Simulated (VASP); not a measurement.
Ba2ZnWO6, 10 atoms in the cell. It takes space group Fm-3m (No. 225, cubic). Conventional cell: a = 8.228 Å, b = 8.228 Å, c = 8.228 Å, α = 90.00°, β = 90.00°, γ = 90.00°. Around W (site symmetry m-3m) lie 6 O at 1.84 Å. Ba (site symmetry -43m) is surrounded by 12 O at 2.92 Å. Zn (site symmetry m-3m) has 6 O at 2.27 Å as nearest neighbours. O (site symmetry 4mm) is surrounded by 1 W at 1.84 Å. 

```yaml
Program: VASP 6.6.1
Task: single point
Functional: PBE
Potentials_or_basis: VASP PAW PBE potentials, release 64 (W_sv, Ba_sv, Zn, O)
Cutoff: 520 eV
k_mesh: 6 × 6 × 6
Occupations: methfessel-paxton, width 0.0227 eV
Spin: no spin polarisation
Dipole_correction: no
Further_INCAR_settings: ALGO = Normal; EDIFF = 1e-06; NBANDS = 52
```

Potentials or basis: VASP PAW PBE potentials, release 64 (W_sv, Ba_sv, Zn, O).

Launch:

```sh
$ cat potpaw_PBE.64/W_sv/POTCAR potpaw_PBE.64/Ba_sv/POTCAR potpaw_PBE.64/Zn/POTCAR potpaw_PBE.64/O/POTCAR > POTCAR
$ mpirun -np 1 vasp_std > vasp.out
```

Hardware: 1 thread of AMD EPYC 9R45 (Zen 5), with other jobs on the host.

**Question.** Estimate the wall time of this run.

**Answer.** Wall time 2.2 min on 1 thread of AMD EPYC 9R45 (Zen 5), on a shared host, peak memory 0.35 GiB. Counts: scf iterations 15, k points 16.
